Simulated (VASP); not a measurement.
Set up this calculation in VASP 6.6.1, as an ASE script.

```yaml
Task: single point
Functional: PBEsol
Potentials_or_basis: VASP PAW PBE potentials, release 64 (N_GW, Ba_sv_GW, H_GW)
Cutoff: 550 eV
k_mesh: 8 × 8 × 8
Occupations: gaussian, width 0.05 eV
Spin: no spin polarisation
Further_INCAR_settings: ALGO = Fast; EDIFF = 1.00e-06
```

Crystal: Ba2HN.

```
N Ba H
1.0
     2.01300    1.16221    6.83100
    -2.01300    1.16221    6.83100
     0.00000   -2.32441    6.83100
N Ba H
1 2 1
Direct
  0.50000 0.50000 0.50000
  0.75996 0.75996 0.75996
  0.24004 0.24004 0.24004
  0.00000 0.00000 0.00000
```

One way to write it, as run:

run.py

```python
from ase.calculators.vasp import Vasp
from ase.dft.bandgap import bandgap
from ase.spacegroup import crystal

atoms = crystal(
    ['Ba', 'N', 'H'],
    basis=[[0.0, 0.0, 0.75996], [0.6666666667, 0.3333333333, 0.8333333333], [0.0, 0.0, 0.0]],
    spacegroup=166,
    setting=1,
    cellpar=[4.026, 4.026, 20.493, 90.0, 90.0, 120.0],
    primitive_cell=True,
)
calc = Vasp(
    directory='calc',
    xc='pbesol',
    pp='PBE',
    setups='gw',
    prec='Accurate',
    encut=550,
    ediff=1e-06,
    ismear=0,
    sigma=0.05,
    lreal=False,
    lasph=True,
    nelm=80,
    algo='Fast',
    isif=2,
    lwave=False,
    lcharg=False,
    kpts=[8, 8, 8],
    gamma=True,
)
atoms.calc = calc

print('energy (eV):', atoms.get_potential_energy())
print('free energy (eV):', atoms.get_potential_energy(force_consistent=True))
print('forces (eV/A):')
print(atoms.get_forces())
print('stress (eV/A^3, Voigt):', atoms.get_stress())
print('Fermi level (eV):', calc.get_fermi_level())
gap, top, bottom = bandgap(calc)
print('band gap (eV):', gap, 'from (spin, k, band)', top, 'to', bottom)
```

Potentials or basis: VASP PAW PBE potentials, release 64 (N_GW, Ba_sv_GW, H_GW).

Command:

```console
$ python run.py
```

Results of the run:

```
Pressure               : -1.9 GPa
Largest force          : 0.212 eV/Å
Band gap on the k mesh : 1.00 eV, indirect (least direct gap 1.32 eV)
```

Caveat: the PAW data sets were made with another functional, which shifts forces and pressure a little; spin-orbit coupling is left out, which moves the levels of the heavy elements.

Wall time 12 min on 1 thread of Intel(R) Xeon(R) Platinum 8259CL CPU @ 2.50GHz (Skylake/Cascade Lake) (shared host), peak memory 0.53 GiB.
